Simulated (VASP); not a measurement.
CaGa, 2 atoms in the cell. Symmetry: P-6m2, No. 187, hexagonal system. The conventional cell has a = 3.485 Å, b = 3.485 Å, c = 4.929 Å, α = 90.00°, β = 90.00°, γ = 120.00°. Ca (site symmetry -6m2) is surrounded by 6 Ga at 3.18 Å and 6 Ca at 3.48 Å. Around Ga (site symmetry -6m2) lie 6 Ca at 3.18 Å and 6 Ga at 3.48 Å. The cell comes from a database or a generator and needn't be the stable form of this composition. The cell isn't the ideal one: Mg replaced by Ca, lengths x 1.080, strained and moved within the space group.

* Program: VASP 6.6.1
* Task: single point
* Functional: PBE
* Potentials or basis: VASP PAW PBE potentials, release 64 (Ca_sv, Ga_d)
* Cutoff: 520 eV
* k mesh: 15 × 15 × 8
* Occupations: gaussian, width 0.1 eV
* Spin: no spin polarisation
* Dipole correction: no
* Further INCAR settings: ALGO = Fast; EDIFF = 1e-07; NBANDS = 18

Potentials or basis: VASP PAW PBE potentials, release 64 (Ca_sv, Ga_d).

Run with:

```sh
$ cat potpaw_PBE.64/Ca_sv/POTCAR potpaw_PBE.64/Ga_d/POTCAR > POTCAR
$ mpirun -np 1 vasp_std > vasp.out
```

Hardware: 1 thread of Intel(R) Xeon(R) 6975P-C (Granite Rapids), on a shared host.

Estimate the wall time of this run.

Run time: 2.3 min on 1 thread of Intel(R) Xeon(R) 6975P-C (Granite Rapids), with other jobs on the host, peak memory 0.27 GiB. Counts: scf iterations 25, k points 135.
